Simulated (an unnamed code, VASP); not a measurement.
# Cross-check of BiTeBr between VASP and the unnamed code

One calculation is typed for both programs; each brings its own data sets and cutoff. How far apart do they land? The structure shown is the end of the VASP relaxation below. Other levels of theory on this material are compared in a session of their own.

Program: the unnamed code. Level of theory: plane waves, with VASP 6.6.1 beside it; single point at PBE and single point at PBEsol with D3(BJ). Results are calculated unless marked as measured.

### 1. Set-up

The structure is trigonal, space group P3m1 (No. 156). The conventional cell has a = 4.341 Å, b = 4.341 Å, c = 7.068 Å, α = 90.00°, β = 90.00°, γ = 120.00°. Nearest to Bi lie 3 Te at 3.05 Å and 3 Br at 3.12 Å. Nearest to Te lie 3 Bi at 3.05 Å. Nearest to Br lie 3 Bi at 3.12 Å. Farther neighbours and most contacts between anions are not listed.

### 2. VASP: relaxation, PBE

This run makes the geometry at which the two programs are then compared.

Lines of VASP's logs that name or quote its potential files are left out.

File INCAR:

```
SYSTEM = BiTeBr
PREC = Accurate
ENCUT = 450
EDIFF = 1E-06
NELM = 100
ISMEAR = 0
SIGMA = 0.03
LREAL = .FALSE.
ALGO = Normal
GGA = PE
NBANDS = 20
LORBIT = 11
LWAVE = .FALSE.
LCHARG = .FALSE.
KPAR = 16
IBRION = 2
NSW = 30
ISIF = 4
EDIFFG = -0.01
```

File POSCAR:

```
BiTeBr
1.0
    4.3255688089      0.0000000000      0.0000000000
   -2.1627844045      3.7460524743      0.0000000000
    0.0000000000      0.0000000000      7.1179087053
Bi Te Br
1 1 1
Direct
    0.0000000000      0.0000000000      0.0052119200
    0.3333333333      0.6666666667      0.2487114000
    0.6666666667      0.3333333333      0.7460766800
```

File KPOINTS:

```
Automatic mesh
0
Gamma
6 6 4
0 0 0
```

PAW data sets: Bi_d, Te and Br (PBE family, release 64).

Started as:

```bash
> mpirun -np 16 vasp_std
```

Numbers of over 12 decimals in the logs are rounded to 6 here.

The log of the run:

```text
[banner, memory and clock lines left out]
running   16 mpi-ranks, on    1 nodes
 distrk:  each k-point on    1 cores,   16 groups
 distr:  one band on    1 cores,    1 groups

 POSCAR found type information on POSCAR BiTeBr
 POSCAR found :  3 types and       3 ions
|                                                                             |
|           W    W    AA    RRRRR   N    N  II  N    N   GGGG   !!!           |
|           W    W   A  A   R    R  NN   N  II  NN   N  G    G  !!!           |
|           W    W  A    A  R    R  N N  N  II  N N  N  G       !!!           |
|           W WW W  AAAAAA  RRRRR   N  N N  II  N  N N  G  GGG   !            |
|           WW  WW  A    A  R   R   N   NN  II  N   NN  G    G                |
|           W    W  A    A  R    R  N    N  II  N    N   GGGG   !!!           |
|                                                                             |
|     For optimal performance we recommend to set                             |
|       NCORE = 2 up to number-of-cores-per-socket                            |
|     NCORE specifies how many cores store one orbital (NPAR=cpu/NCORE).      |
|     This setting can greatly improve the performance of VASP for DFT.       |
|     The default, NCORE=1 might be grossly inefficient on modern             |
|     multi-core architectures or massively parallel machines. Do your        |
|     Unfortunately you need to use the default for GW and RPA                |
|     calculations (for HF NCORE is supported but not extensively tested      |
|     yet).                                                                   |
|                                                                             |

 LDA part: xc-table for (Slater+PW92), standard interpolation
 POSCAR, INCAR and KPOINTS ok, starting setup
 FFT: planning ... GRIDC
 FFT: planning ... GRID_SOFT
 FFT: planning ... GRID
 WAVECAR not read
 entering main loop
       N       E                     dE             d eps       ncg     rms          rms(c)
DAV:   1     0.218030411383E+03    0.21803E+03   -0.11761E+04   960   0.115E+03
DAV:   2     0.946856679459E+01   -0.20856E+03   -0.20159E+03  1120   0.300E+02
DAV:   3    -0.999784831269E+01   -0.19466E+02   -0.19296E+02  1224   0.103E+02
DAV:   4    -0.104987541844E+02   -0.50091E+00   -0.50046E+00  1136   0.197E+01
DAV:   5    -0.105180889992E+02   -0.19335E-01   -0.19334E-01  1380   0.369E+00    0.481E+00
DAV:   6    -0.101845640937E+02    0.33352E+00   -0.10336E+00  1120   0.568E+00    0.338E+00
DAV:   7    -0.101847351314E+02   -0.17104E-03   -0.26976E-01  1164   0.241E+00    0.133E+00
DAV:   8    -0.101858872357E+02   -0.11521E-02   -0.18611E-02  1092   0.953E-01    0.508E-01
DAV:   9    -0.101868053200E+02   -0.91808E-03   -0.36044E-03  1132   0.437E-01    0.965E-02
DAV:  10    -0.101868600298E+02   -0.54710E-04   -0.28787E-04  1468   0.101E-01    0.643E-02
DAV:  11    -0.101869385897E+02   -0.78560E-04   -0.11780E-04  1056   0.585E-02    0.178E-02
DAV:  12    -0.101869415033E+02   -0.29136E-05   -0.62649E-06  1416   0.170E-02    0.107E-02
DAV:  13    -0.101869419684E+02   -0.46512E-06   -0.24791E-06   876   0.122E-02
   1 F= -.10186942E+02 E0= -.10186942E+02  d E =-.101869E+02
[...]
2 F= -.10187902E+02 E0= -.10187902E+02  d E =-.960342E-03
[...]
3 F= -.10188384E+02 E0= -.10188384E+02  d E =-.144163E-02
[...]
4 F= -.10188957E+02 E0= -.10188957E+02  d E =-.573607E-03
[...]
5 F= -.10189483E+02 E0= -.10189483E+02  d E =-.109977E-02
 curvature:  -2.88 expect dE=-0.111E-03 dE for cont linesearch -0.227E-06
 trial: gam= 0.09640 g(F)=  0.130E-04 g(S)=  0.256E-04 ort = 0.768E-05 (trialstep = 0.183E+01)
 search vector abs. value=  0.471E-04
 bond charge predicted
       N       E                     dE             d eps       ncg     rms          rms(c)
DAV:   1    -0.101897924862E+02   -0.31000E-03   -0.18902E-02   976   0.875E-01    0.966E-02
DAV:   2    -0.101896318594E+02    0.16063E-03   -0.87245E-04  1192   0.247E-01    0.512E-02
DAV:   3    -0.101895538229E+02    0.78036E-04   -0.10680E-04  1280   0.953E-02    0.254E-02
DAV:   4    -0.101895409215E+02    0.12901E-04   -0.36262E-05  1252   0.651E-02    0.502E-03
DAV:   5    -0.101895412606E+02   -0.33909E-06   -0.49218E-06   880   0.167E-02
   6 F= -.10189541E+02 E0= -.10189541E+02  d E =-.578950E-04
 trial-energy change:   -0.000058  1 .order   -0.000056   -0.000072   -0.000040
 step:   4.1094(harm=  4.1094)  dis= 0.00183  next Energy=   -10.189564 (dE=-0.809E-04)
 reached required accuracy - stopping structural energy minimisation
```

From OUTCAR (step 2):

```text
ion  position               nearest neighbor table
   1  0.000  0.000  0.005-   2 3.04   2 3.04   2 3.04   3 3.10   3 3.10   3 3.10
   2  0.333  0.667  0.249-   1 3.04   1 3.04   1 3.04
   3  0.667  0.333  0.746-   1 3.10   1 3.10   1 3.10

  LATTYP: Found a hexagonal cell.
 ALAT       =     4.3255688089
 C/A-ratio  =     1.6455428222

 Subroutine GETGRP returns: Found  6 space group operations
 (whereof  6 operations were pure point group operations)

The static configuration has the point symmetry C_3v.

 Found     24 irreducible k-points:

   k-points           NKPTS =     24   k-points in BZ     NKDIM =     24   number of bands    NBANDS=     20

   dimension x,y,z NGX =    30 NGY =   30 NGZ =   50
   dimension x,y,z NGXF=    60 NGYF=   60 NGZF=  100

   ENCUT  =  450.0 eV  33.07 Ry    5.75 a.u.   7.48  7.48 12.31*2*pi/ulx,y,z

   NELECT =      28.0000    total number of electrons

 k-points in reciprocal lattice and weights: Automatic mesh
   0.00000000  0.00000000  0.00000000       0.007
   0.16666667  0.00000000  0.00000000       0.042
   0.33333333  0.00000000  0.00000000       0.042
   0.50000000  0.00000000  0.00000000       0.021
   0.16666667  0.16666667  0.00000000       0.042
   0.33333333  0.16666667  0.00000000       0.083
   0.33333333  0.33333333  0.00000000       0.014
   0.00000000  0.00000000  0.25000000       0.014
   0.16666667  0.00000000  0.25000000       0.042
[...]
0.33333333  0.16666667  0.50000000       0.083
   0.33333333  0.33333333  0.50000000       0.014

 average (electrostatic) potential at core
       1-108.1649       2 -90.9544       3 -62.2389

 E-fermi :   2.6654

 k-point     1 :       0.0000    0.0000    0.0000
  band No.  band energies     occupation
    ...
     10       0.8826      2.00000
     11       0.8826      2.00000
     12       1.9020      2.00000
     13       2.0794      2.00000
     14       2.0794      2.00000
     15       4.1426      0.00000
     16       4.9853      0.00000
     17       4.9853      0.00000
     18       8.7533      0.00000
     19       9.8932      0.00000
    ...

 k-point     2 :       0.1667    0.0000    0.0000
  band No.  band energies     occupation
    ...
     10       0.5289      2.00000
     11       0.6234      2.00000
     12       1.6904      2.00000
     13       1.9540      2.00000
     14       2.3101      2.00000
     15       4.4529      0.00000
     16       5.2553      0.00000
     17       5.2895      0.00000
     18       8.8042      0.00000
     19       9.7048      0.00000
    ...

 k-point     3 :       0.3333    0.0000    0.0000
  band No.  band energies     occupation
    ...
     10      -0.1217      2.00000
     11       0.1892      2.00000
     12       1.2779      2.00000
     13       1.7544      2.00000
     14       2.0451      2.00000
     15       4.5893      0.00000
     16       5.6311      0.00000
     17       6.1344      0.00000
     18       7.9732      0.00000
     19      10.1758      0.00000
    ...

  Total        0.0827673      0.0827673      0.0515306     -0.0000000      0.0000000     -0.0000000
  in kB        1.1497402      1.1497402      0.7158241     -0.0000000      0.0000000     -0.0000000
  external PRESSURE =       1.0051015 kB  Pullay stress =       0.0000000 kB

  energy-cutoff  :      450.00
  volume of cell :      115.34
      direct lattice vectors                 reciprocal lattice vectors
     4.340784278 -0.000000000  0.000000000     0.230373116  0.133005981 -0.000000000
    -2.170392139  3.759229457 -0.000000000     0.000000000  0.266011961  0.000000000
     0.000000000 -0.000000000  7.068096274    -0.000000000 -0.000000000  0.141480812

 POSITION                                       TOTAL-FORCE (eV/Angst)
 -----------------------------------------------------------------------------------
      4.34078     -0.00000      0.03872        -0.000000      0.000000     -0.004014
     -0.00000      2.50615      1.78227        -0.000000      0.000000     -0.000158
      2.17039      1.25308      5.24710         0.000000     -0.000000      0.004172
 -----------------------------------------------------------------------------------
    total drift:                                0.000000      0.000000     -0.000065

  FREE ENERGIE OF THE ION-ELECTRON SYSTEM (eV)
  ---------------------------------------------------
  free  energy   TOTEN  =       -10.1895412606 eV

  energy  without entropy=      -10.1895412606  energy(sigma->0) =      -10.18954126

 reached required accuracy - stopping structural energy minimisation

 total charge
# of ion       s       p       d       tot
------------------------------------------
    1        1.622   1.047   9.948  12.618
    2        1.397   1.931   0.019   3.346
    3        1.619   3.204   0.010   4.833
--------------------------------------------------
tot          4.637   6.183   9.977  20.797

[... 3 further parts left out ...]
```

CONTCAR:

```
BiTeBr
   1.00000000000000
     4.3407842783197399   -0.0000000000028583    0.0000000000000000
    -2.1703921392125212    3.7592294573468661   -0.0000000000000000
     0.0000000000000000   -0.0000000000000000    7.0680962738381856
  Bi              Te              Br
     1     1     1
Direct
     1.0000000000000000    0.0000000000000000    0.0054785587139617
     0.3333333332999970    0.6666666667000030    0.2521568793993286
     0.6666666667000030    0.3333333332999970    0.7423645618867099
```

### 3. The unnamed code: single point, PBE, volume scaled by 0.985

The unnamed code runs on its default PAW (the set named soft_2) files.

The same cell, functional, mesh and smearing now go to the unnamed code, which takes its cutoff from its data sets.

File input.yaml:

```yaml
crystal:
  lattice:
    - [4.34078428, 0.0, 0.0]
    - [-2.17039214, 3.75922946, 0.0]
    - [0.0, 0.0, 7.06809627]
  atoms:
    - { symbol: Bi, position: [0.0, 0.0, 0.00547856] }
    - { symbol: Te, position: [0.33333333, 0.66666667, 0.25215688] }
    - { symbol: Br, position: [0.66666667, 0.33333333, 0.74236456] }
hamiltonian:
  xc: pbe
  pseudopotentials: { kind: paw }
kpoints:
  mp_grid: { grid: [6, 6, 4] }
scf:
  occupations: { method: gaussian, width: 0.03 }
  n_extra_bands: 4
output:
  forces: true
  stress: true
  eigenvalues: true
```

Started as:

```bash
> dft run input.yaml --threads 2 --pin off --max-ram 4608MiB --backend cpu --events-out ev --progress --plain --runs-dir out
```

The log of the run:

```text
scf.n_extra_bands = 4 over 19 filled bands (N_el = 38.0): the run solves 23 bands
Engine: dft, aarch64-unknown-linux-gnu
Pseudopotentials: kind: paw
Pseudopotential: Bi, paw, valence charge 15, recommended cutoff 420 eV (normal), Bi.paw
Pseudopotential: Te, paw, valence charge 16, recommended cutoff 420 eV (normal), Te.paw
Pseudopotential: Br, paw, valence charge 7, recommended cutoff 420 eV (normal), Br.paw
Functional definition: PBE
  parameter kappa = 0.804
  parameter beta = 0.066725
  exchange = pbe_x(kappa = kappa, mu = beta*pi^2/3)
  correlation = pbe_c(beta = beta)
Crystal: 3 atoms, lattice volume = 115.337 Å³
Basis set: ecut = 420 eV, 2273 PW (Γ), exchange–correlation on 60×60×96 points (8 copies of the dense FFT grid, shifted against one another)
Bands: 23, of which v1, the nominal top of the filled ones, is band 19 counted from 1 (18 counted from 0)
Symmetry: 6 space group operations
Space group: P3m1 (ITA 156), of the structure as read, at distance tolerance 4.9e-5 Å
k-points: 24 of 144 (time reversal used)
Non-local potential: Bi, projectors of the file, l = 0: 2, l = 1: 2, l = 2: 2, l = 3: 2
Non-local potential: Te, projectors of the file, l = 0: 2, l = 1: 2, l = 2: 2, l = 3: 2
Non-local potential: Br, projectors of the file, l = 0: 2, l = 1: 2, l = 2: 2
PAW form: soft (Blöchl's): semilocal exchange-correlation on the pseudo side does not see the compensation charge
PAW one-centre angular grid: Bi, 590 points (default); XC on 64 Gauss nodes
PAW one-centre angular grid: Te, 590 points (default); XC on 64 Gauss nodes
PAW one-centre angular grid: Br, 110 points (default); XC on 64 Gauss nodes
Initial density: superposition of atomic densities (neutral atoms: chi_scale 0, normalization atom), corrected by the library's trained network
Initial wavefunctions: pseudopotential atomic-orbital guess
Functional: x = pbe(κ = 0.804, μ = 0.219515), c = pbe(β = 0.066725)
SCF iter   1: F=—  HF=-22161.213145 eV  |F-HF|=—  |Δ(HF+E_count)|=         —  Δρ=1.64e-3  dr2=7.01e-3  ethr=1.77e-3  ⟨swp⟩=7.5  Hψ=2864  notcnv=0
preconditioner: auto → Resta (q_TF=auto, 2.267 Å⁻¹)  ε∞=3.8  [insulator: Δε(μ)=1.396 eV  Ē_g=8.720 eV  σ=0.030 eV  W_gap=1.00  n_scr=22 (ndim 8)  ℏωp=14.7 eV  f_vac=0.108  D(μ)=0.00/eV (n_scr^D=0)  ε∞_Penn≈3.8]
SCF iter   2: F=—  HF=-22161.210227 eV  |F-HF|=—  |Δ(HF+E_count)|=   2.92e-3  Δρ=6.28e-4  dr2=3.50e-4  ethr=1.84e-5  ⟨swp⟩=2.0  Hψ=1172  notcnv=0
SCF iter   3: F=—  HF=-22161.210471 eV  |F-HF|=—  |Δ(HF+E_count)|=   2.45e-4  Δρ=3.09e-4  dr2=7.95e-5  ethr=9.21e-7  ⟨swp⟩=2.0  Hψ=747  notcnv=0
SCF iter   4: F=—  HF=-22161.210604 eV  |F-HF|=—  |Δ(HF+E_count)|=   1.32e-4  Δρ=6.03e-5  dr2=7.19e-6  ethr=2.09e-7  ⟨swp⟩=2.0  Hψ=763  notcnv=0
SCF iter   5: F=—  HF=-22161.210614 eV  |F-HF|=—  |Δ(HF+E_count)|=   1.06e-5  Δρ=2.20e-5  dr2=1.15e-6  ethr=1.89e-8  ⟨swp⟩=2.7  Hψ=931  notcnv=0
SCF iter   6: F=—  HF=-22161.210616 eV  |F-HF|=—  |Δ(HF+E_count)|=   1.36e-6  Δρ=8.04e-6  dr2=1.53e-7  ethr=3.02e-9  ⟨swp⟩=2.0  Hψ=730  notcnv=0
SCF iter   7: F=-22161.210616 eV  HF=-22161.210616 eV  |F-HF|=1.44e-8  |Δ(HF+E_count)|=   2.38e-7  Δρ=2.39e-6  dr2=9.26e-9  ethr=2.63e-10  ⟨swp⟩=6.5  Hψ=2606  notcnv=0
SCF 1 converged in 7 iterations: F = -22161.210616 eV  dr2 = 9.26e-9
  greatest PAW one-centre occupation: 0.998 electrons in one spin orbital (limit 2), on the Te atom at site 1 (counted from 0), in its partial waves of l = 2
SCF converged after 7 iterations
Free energy (F): -22161.210616 eV
Harris-Foulkes:  -22161.210616 eV  (|F-HF|=1.44e-8)
Internal energy: -22161.210616 eV  (E = F + TS)
E sigma→0 (E₀):  -22161.210616 eV
Fermi energy:    5.569067 eV
--- Per-component energies (eV) ---
  E_band       = -484.217898
  E_kinetic    = 613.060729
  E_local      = -3988.080531  (includes V_loc(G=0)·N_el)
  E_nonlocal   = 321.532267
  E_hartree    = 1798.704851
  E_xc         = -539.466936
  E_vxc        = -350.823355  (∫ρ·V_xc dr)
  E_paw        = -17571.627781  (= ΣΔE_a)
  E_vpaw       = -677.317414  (= ΣTr[D̂ρ^β])
  E_aug_tail   = -0.000616  (compensation charges beyond the density's cutoff)
  E_ewald      = -2795.332598
  E_smearing   = -0.000000  (= −TS)
  E_closure    = -0.000000  (closes the sum)
  Σ components = -22161.210616   (vs F -22161.210616, Δ=0.00e0)
--- Forces (eV/Å), atoms counted from 1 ---
  atom   1  Bi    -0.00000000    -0.00000000     0.01019880
  atom   2  Te     0.00000000    -0.00000000    -0.01366468
  atom   3  Br     0.00000000     0.00000000     0.00345036
  max |Σ_I F_I| component: 1.55e-5 eV/Å
--- Stress (GPa, compression-positive) ---
        0.109365       0.000000      -0.000000
        0.000000       0.109365      -0.000000
       -0.000000      -0.000000       0.052655
  P = ⅓ Tr σ = 0.0905 GPa (0.905 kbar)
--- Band table (eV; the first three rows and the last of 24) ---
  k-point 0: bands = [... 15 lower, 3.3017, 4.3139, 4.5019, 4.5019, 6.5769, 7.4074, 7.4074, 11.1718]
  k-point 1: bands = [... 15 lower, 3.2952, 4.5289, 4.5289, 4.6085, 6.4331, 7.3492, 7.3492, 11.3857]
  k-point 2: bands = [... 15 lower, 3.2890, 4.5563, 4.5563, 4.8712, 6.2669, 7.2915, 7.2915, 11.3935]
  k-point 23: bands = [... 15 lower, 1.7745, 3.7653, 4.1443, 4.4917, 7.3993, 8.2220, 8.5738, 12.2024]
```

Wall time 3.3 s (2 threads of Arm Neoverse V1, shared host); peak memory 0.32 GiB.

The run ends at a pressure of 0.09 GPa, with forces up to 0.014 eV/Å.

### 4. Comparison

Known differences besides the potentials themselves: the data sets hold 38 valence electrons in the unnamed code (default PAW (the set named soft_2) files) and 28 in VASP; the cutoff is 420 eV in the unnamed code and 450 eV in VASP; VASP leaves aspherical gradient terms in its spheres out (LASPH is not set), the unnamed code keeps them. Total energies have different zeros and are not compared.

The two programs side by side:

| quantity | unnamed code | VASP | difference |
| --- | --- | --- | --- |
| pressure (GPa) | 0.09 | 0.10 | -0.01 |
| gap on the k mesh (eV) | 1.396 | 1.388 | +0.007 |

At this near-relaxed geometry the largest component of a force difference is 14 meV/Å. A gap on the mesh is an upper bound, since the band edges may lie between its points; neither run holds spin-orbit coupling, which can move the band edges of a compound of Bi. The unnamed code's pressure holds a Pulay correction of 0.02 GPa; VASP's holds none.

### 5. What the set-up changes

Further runs change the set-up of one program: the unnamed code's method, potentials or start, or VASP's data sets, cutoff or form of LDA. The table gives the unnamed code less VASP for each quantity, since a change that brings one quantity closer may part another.

| run | r.m.s. force difference (meV/Å) | pressure (GPa) | gap on the k mesh (eV) |
| --- | --- | --- | --- |
| as above | 6.5 | -0.010 | 0.0075 |
| unnamed code's all-electron LAPW method | 6.1 | -0.0038 | 0.0082 |

The further unnamed-code run took 27 s on 2 threads of Arm Neoverse V1, shared host.

[end of part 1 of 2]

[Lines on the potential files, build, host, timing and source positions are cut from VASP's logs without a mark.]

[Logs are printed without paths, hosts, clocks, repeated set-up lines and the standing remarks that a program may print on its own settings, such as how far it seeks lower states.]

[Hosts, paths, dates, database ids (printed as entryN), source tags and the programs' standing remarks are cut or masked in the printed files.]
